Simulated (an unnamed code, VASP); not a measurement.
# Cross-check of MgTe between VASP and the unnamed code, part 3 of 3

One calculation is typed for both programs; each brings its own data sets and cutoff. How far apart do they land?

VASP 6.6.1 and the unnamed code.

So far: The structure; VASP: zone-centre phonons, LDA.

### Step 3. The unnamed code: zone-centre phonons, LDA

Level of this step: the unnamed code beside VASP: Kohn-Sham DFT, plane waves, LDA (unnamed code).

The unnamed code runs on its default PAW (the set named soft_2) files.

The same cell, functional (in two slightly different forms) and mesh now go to the unnamed code, which takes its cutoff from its data sets.

Input file input.yaml:

```yaml
crystal:
  lattice:
    - [4.463925622, 0.0, 0.0]
    - [-2.231962811, 3.8658729892, 0.0]
    - [0.0, 0.0, 7.2581461857]
  atoms:
    - { symbol: Te, position: [0.6666666667, 0.3333333333, 0.8808217095] }
    - { symbol: Te, position: [0.3333333333, 0.6666666667, 0.3808217095] }
    - { symbol: Mg, position: [0.6666666667, 0.3333333333, 0.5041782905] }
    - { symbol: Mg, position: [0.3333333333, 0.6666666667, 0.0041782905] }
hamiltonian:
  xc: lda
  pseudopotentials: { kind: paw }
kpoints:
  mp_grid: { grid: [10, 10, 6] }
scf:
  occupations: { method: fixed }
phonons:
  method: dfpt
  qpoints: [[0, 0, 0]]
  dielectric: true
  rigid_motions: translations
```

On the command line:

```sh
$ dft run input.yaml --threads 4 --pin off --max-ram 9216MiB --backend cpu --events-out ev --progress --plain --runs-dir out
```

Numbers of over 12 decimals in the logs are rounded to 6 here.

The program printed:

```text
Engine: dft, aarch64-unknown-linux-gnu
Pseudopotentials: kind: paw
Pseudopotential: Te, paw, valence charge 16, recommended cutoff 420 eV (normal), Te.paw
Pseudopotential: Mg, paw, valence charge 10, recommended cutoff 420 eV (normal), Mg.paw
Functional definition: SPW92
  exchange = slater_x
  correlation = pw_c
Crystal: 4 atoms, lattice volume = 125.254 Å³
Basis set: ecut = 420 eV, 2479 PW (Γ), exchange–correlation on 60×60×100 points (8 copies of the dense FFT grid, shifted against one another)
Bands: 32, of which v1, the nominal top of the filled ones, is band 26 counted from 1 (25 counted from 0)
Symmetry: 12 space group operations
k-points: 172 of 600 (irreducible under 2 space group operations, time reversal used)
Non-local potential: Te, projectors of the file, l = 0: 2, l = 1: 2, l = 2: 2, l = 3: 2
Non-local potential: Mg, projectors of the file, l = 0: 3, l = 1: 2, l = 2: 1
PAW form: soft (Blöchl's): semilocal exchange-correlation on the pseudo side does not see the compensation charge
PAW frozen core: Te, regenerated for the run's functional, and the local potential with it (the file was generated under x = pbe(κ = 0.804, μ = 0.219515), c = pbe(β = 0.066725))
PAW frozen core: Mg, regenerated for the run's functional, and the local potential with it (the file was generated under x = pbe(κ = 0.804, μ = 0.219515), c = pbe(β = 0.066725))
PAW one-centre angular grid: Te, 590 points (default); XC on 64 Gauss nodes
PAW one-centre angular grid: Mg, 110 points (default); XC on 64 Gauss nodes
Initial density: superposition of atomic densities (neutral atoms: chi_scale 0, normalization atom), corrected by the library's trained network
Initial wavefunctions: pseudopotential atomic-orbital guess
Functional: x = slater, c = lda
SCF iter   1: F=—  HF=-17460.978423 eV  |F-HF|=—  |Δ(HF+E_count)|=         —  Δρ=5.17e-3  dr2=1.21e-2  ethr=1.77e-3  ⟨swp⟩=5.0  Hψ=20485  notcnv=0  defer=667
preconditioner: auto → Resta (q_TF=auto, 2.356 Å⁻¹)  ε∞=3.3  [insulator: Δε(μ)=2.573 eV  Ē_g=8.778 eV  n_scr=22 (ndim 8)  ℏωp=13.3 eV  f_vac=0.089  ε∞_Penn≈3.3]
SCF iter   2: F=—  HF=-17460.970041 eV  |F-HF|=—  |Δ(HF+E_count)|=   8.38e-3  Δρ=2.21e-3  dr2=2.83e-3  ethr=2.33e-5  ⟨swp⟩=2.0  Hψ=11696  notcnv=0  defer=688
SCF iter   3: F=—  HF=-17460.969563 eV  |F-HF|=—  |Δ(HF+E_count)|=   4.77e-4  Δρ=5.89e-4  dr2=3.25e-4  ethr=5.43e-6  ⟨swp⟩=2.0  Hψ=10058  notcnv=0  defer=688
SCF iter   4: F=—  HF=-17460.969588 eV  |F-HF|=—  |Δ(HF+E_count)|=   2.41e-5  Δρ=5.81e-5  dr2=8.02e-6  ethr=6.25e-7  ⟨swp⟩=1.0  Hψ=5242  notcnv=0  defer=543
SCF iter   5: F=—  HF=-17460.969586 eV  |F-HF|=—  |Δ(HF+E_count)|=   1.22e-6  Δρ=2.31e-5  dr2=6.64e-7  ethr=1.54e-8  ⟨swp⟩=3.0  Hψ=9372  notcnv=0  defer=329
SCF iter   6: F=—  HF=-17460.969586 eV  |F-HF|=—  |Δ(HF+E_count)|=   4.94e-7  Δρ=5.02e-6  dr2=6.76e-8  ethr=1.28e-9  ⟨swp⟩=2.0  Hψ=6008  notcnv=0  defer=274
SCF iter   7: F=—  HF=-17460.969586 eV  |F-HF|=—  |Δ(HF+E_count)|=   3.94e-8  Δρ=1.10e-6  dr2=3.15e-9  ethr=1.30e-10  ⟨swp⟩=2.0  Hψ=6245  notcnv=0  defer=275
SCF iter   8: F=-17460.969586 eV  HF=-17460.969586 eV  |F-HF|=1.82e-11  |Δ(HF+E_count)|=  7.82e-10  Δρ=1.91e-7  dr2=6.05e-11  ethr=1.00e-12  ⟨swp⟩=13.2  Hψ=43302  notcnv=0
SCF 1 converged in 8 iterations: F = -17460.969586 eV  dr2 = 6.05e-11
  greatest PAW one-centre occupation: 1.000 electrons in one spin orbital (limit 2), on the Mg atom at site 2 (counted from 0), in its partial waves of l = 1
NSCF: frozen V_eff on 2 k-points
DFPT response loops at Γ: preconditioner auto → Resta (q_TF=auto, 2.356 Å⁻¹)  ε∞=4.8 (no band partly filled); β = 1.00, the filter's whole step (`scf.mixing.beta` (0.50) is not read by the response loops at its default; to damp them type it under 1.00, their step now; it binds the ground state too); Broyden in place of MSR1
── the response to a field inside a basis, on 10×10×6 k-points: an SCF that follows is theirs, and a resumed run solves both again ──
Bands: 27, of which v1, the nominal top of the filled ones, is band 26 counted from 1 (25 counted from 0)
k-points: 90 of 600 (irreducible under 4 space group operations, time reversal used)
Initial density: handed on by an earlier stage of this run
Initial wavefunctions: pseudopotential atomic-orbital guess (no wavefunctions were taken with the density)
Eigensolver: Dense (90 Hₖ)
SCF iter   1: F=—  HF=-17460.963034 eV  |F-HF|=—  |Δ(HF+E_count)|=         —  Δρ=5.12e-5  dr2=9.26e-7  ethr=1.00e-1
preconditioner: auto → Resta (q_TF=auto, 2.356 Å⁻¹)  ε∞=4.3  [insulator: Δε(μ)=2.851 eV  Ē_g=7.334 eV  n_scr=22 (ndim 8)  ℏωp=13.3 eV  f_vac=0.078  ε∞_Penn≈4.3]
SCF iter   2: F=—  HF=-17460.963034 eV  |F-HF|=—  |Δ(HF+E_count)|=   3.52e-7  Δρ=2.78e-5  dr2=3.52e-7  ethr=1.78e-9
SCF iter   3: F=-17460.963034 eV  HF=-17460.963034 eV  |F-HF|=1.25e-8  |Δ(HF+E_count)|=   2.86e-7  Δρ=5.38e-6  dr2=2.71e-8  ethr=6.77e-10
SCF 1 converged in 3 iterations: F = -17460.963034 eV  dr2 = 2.71e-8
DFPT response loops at Γ: preconditioner auto → Resta (q_TF=auto, 2.356 Å⁻¹)  ε∞=4.6 (no band partly filled); β = 1.00, the filter's whole step (`scf.mixing.beta` (0.50) is not read by the response loops at its default; to damp them type it under 1.00, their step now; it binds the ground state too); Broyden in place of MSR1
SCF converged after 8 iterations
Free energy (F): -17460.969586 eV
Harris-Foulkes:  -17460.969586 eV  (|F-HF|=1.82e-11)
Internal energy: -17460.969586 eV  (E = F + TS)
E sigma→0 (E₀):  -17460.969586 eV
Fermi energy:    4.823686 eV
--- Per-component energies (eV) ---
  E_band       = -1308.618402
  E_kinetic    = 518.300140
  E_local      = -6472.738638  (includes V_loc(G=0)·N_el)
  E_nonlocal   = -415.157484
  E_hartree    = 3086.211987
  E_xc         = -306.395474
  E_vxc        = -286.119271  (∫ρ·V_xc dr)
  E_paw        = -9564.335518  (= ΣΔE_a)
  E_vpaw       = -825.327048  (= ΣTr[D̂ρ^β])
  E_aug_tail   = -0.000390  (compensation charges beyond the density's cutoff)
  E_ewald      = -4308.512490
  E_core_change = 1.658281  (= ΣΔE_core)
  E_smearing   = -0.000000  (= −TS)
  E_closure    = 0.000000  (closes the sum)
  Σ components = -17460.969586   (vs F -17460.969586, Δ=0.00e0)
--- Band table (eV; the first three rows and the last of 172) ---
  k-point 0: bands = [... 22 lower, 4.2798, 4.8086, 4.8086, 4.8237, 7.3926, 7.8083, 10.1231, 10.1231, ... 2 higher]
  k-point 1: bands = [... 22 lower, 4.3117, 4.3735, 4.7692, 4.7692, 7.8025, 7.8836, 10.1290, 10.1290, ... 2 higher]
  k-point 2: bands = [... 22 lower, 4.4011, 4.4011, 4.6647, 4.6647, 8.0927, 8.3564, 10.1951, 10.1951, ... 2 higher]
  k-point 171: bands = [... 22 lower, 2.7916, 3.0340, 3.6250, 3.9807, 8.6284, 9.3959, 9.5392, 10.4018, ... 2 higher]
--- Phonons (Γ-DFPT): 4 representative perturbations + reference, on 172 of 600 k-points (Σ response iterations 13) ---
  k mesh reduced under 2 symmetry operations, with k and −k counted as one. Each operation leaves every solved perturbation unchanged. A smaller set is not considered because the run solves the response to a homogeneous field
  ASR residual: 1.911e-4 → 0.000e0 eV/Å²; symmetrization residual: 5.217e-6 eV/Å²
  ASR residual per site (eV/Å²): 1.91e-4 1.91e-4 3.79e-5 3.79e-5
  Γ frequencies (cm⁻¹): 0.00 0.00 0.00 33.03 33.03 119.03 251.19 253.91 253.91 257.12 257.12 278.14
  ε∞ (high-frequency dielectric tensor):
        5.618011     0.000000     0.000000
        0.000000     5.618011     0.000000
        0.000000     0.000000     5.748805
  ε⁰ (static dielectric tensor: ions relaxed, cell fixed):
        7.594229     0.000000    -0.000000
        0.000000     7.594229    -0.000000
       -0.000000    -0.000000     8.032231
  ε⁰ − ε∞ (ionic part):
        1.976218    -0.000000    -0.000000
       -0.000000     1.976218    -0.000000
       -0.000000    -0.000000     2.283427
  softest optical mode at Γ: 33.03 cm⁻¹; the repairs (sum rule, projections) moved no ω² at Γ by more than (1.06 cm⁻¹)²
  Born effective charges Z* (e; rows j = field, columns β = displacement):
    site 0:
        -1.84251    0.00000   -0.00000
        -0.00000   -1.84251    0.00000
        -0.00000    0.00000   -1.93487
    site 1:
        -1.84251    0.00000    0.00000
         0.00000   -1.84251    0.00000
         0.00000   -0.00000   -1.93487
    site 2:
         1.84251    0.00000    0.00000
         0.00000    1.84251   -0.00000
        -0.00000    0.00000    1.93487
    site 3:
         1.84251   -0.00000    0.00000
        -0.00000    1.84251    0.00000
        -0.00000   -0.00000    1.93487
  Z* charge neutrality: 3.927e-3 e pre-enforcement
  solved inside a basis spanned on kpoints, on 10×10×6 k-points, its susceptibility summed on 16×16×8: ε∞ is read to err by 1.7e-2, Z* by 1.8e-2 e (field_mesh: kpoints solves on kpoints); Z* is corrected for what the basis lacks
  optical modes at Γ without the LO–TO term, one row a degenerate level:
      ω (cm⁻¹)  modes    IR ((D/Å)²/amu)
         33.03      2             0.0000
        119.03      1             0.0000
        251.19      1             8.4610
[...]
optical modes at Γ + LO–TO along q̂ = [1.0000, 0.0000, 0.0000]:
      ω (cm⁻¹)  modes    IR ((D/Å)²/amu)
[...]
optical modes at Γ + LO–TO along q̂ = [0.0000, 1.0000, 0.0000]:
      ω (cm⁻¹)  modes    IR ((D/Å)²/amu)
[...]
278.14      1             0.0000
        298.94      1             7.6725
  optical modes at Γ + LO–TO along q̂ = [0.0000, 0.0000, 1.0000]:
      ω (cm⁻¹)  modes    IR ((D/Å)²/amu)
         33.03      2             0.0000
        119.03      1             0.0000
        253.91      2             0.0000
        257.12      2            15.3451
        278.14      1             0.0000
        296.91      1             8.4610
--- Phonons (arbitrary-q DFPT): 1 explicit q-point ---
  q = [0, 0, 0] (of the zone-centre solve; hermiticity 1.10e-6, symmetrization 5.07e-7): -0.00 -0.00 0.00 33.03 33.03 119.03 251.19 253.91 253.91 257.12 257.12 278.14
  sum rule: each row above includes the acoustic sum rule's correction from the zone centre's row sums; it moved no ω² by more than (0.65 cm⁻¹)²
```

It took 5.5 min on 4 threads of Arm Neoverse N1, shared host; peak memory 2.7 GiB; 21 min of CPU time.

### Step 4. Differences

Known differences besides the PAW data sets themselves: the two LDA forms differ slightly; the data sets hold 52 valence electrons in the unnamed code (default PAW (the set named soft_2) files) and 16 in VASP; the cutoff is 420 eV in the unnamed code and 500 eV in VASP; the unnamed code makes its cores anew for this functional, VASP keeps those of its LDA data sets. Total energies have different zeros and are not compared.

Compared:

```tsv
quantity	unnamed code	VASP	difference
ε∞ xx	5.62	5.59	+0.52 %
ε∞ yy	5.62	5.59	+0.52 %
ε∞ zz	5.75	5.72	+0.51 %
Born charge of Te1 (mean of the diagonal) (e)	-1.87	-1.87	0.00
Born charge of Mg3 (mean of the diagonal) (e)	1.87	1.87	0.00
mode 4 to 5 (cm⁻¹)	33.0	32.4	+0.6
mode 6 (cm⁻¹)	119.0	119.6	-0.46 %
mode 7 (cm⁻¹)	251.2	252.8	-0.62 %
mode 8 to 9 (cm⁻¹)	253.9	255.7	-0.69 %
mode 10 to 11 (cm⁻¹)	257.1	258.7	-0.60 %
mode 12 (cm⁻¹)	278.1	279.7	-0.56 %
```

### Step 5. Summary of results

| Property | Result |
| --- | --- |
| difference in mode 4 to 5 (zone-centre phonons, LDA) | 0.61 cm⁻¹ |
| difference in mode 8 to 9 (zone-centre phonons, LDA) | -0.7 % |

What this shows: The difference in mode 4 to 5 is 0.61 cm⁻¹ (zone-centre phonons, LDA). Among the rows given in per cent, the largest difference of the zone-centre phonons, LDA pair is in mode 8 to 9, -0.7 %. Differences of this kind measure data sets and numerical settings, not the functional's error against experiment.

[Lines on the potential files, build, host, timing and source positions are cut from VASP's logs without a mark.]

[Logs are printed without paths, hosts, clocks, repeated set-up lines and the standing remarks that a program may print on its own settings, such as how far it seeks lower states.]

[Hosts, paths, dates, database ids (printed as entryN), source tags and the programs' standing remarks are cut or masked in the printed files.]
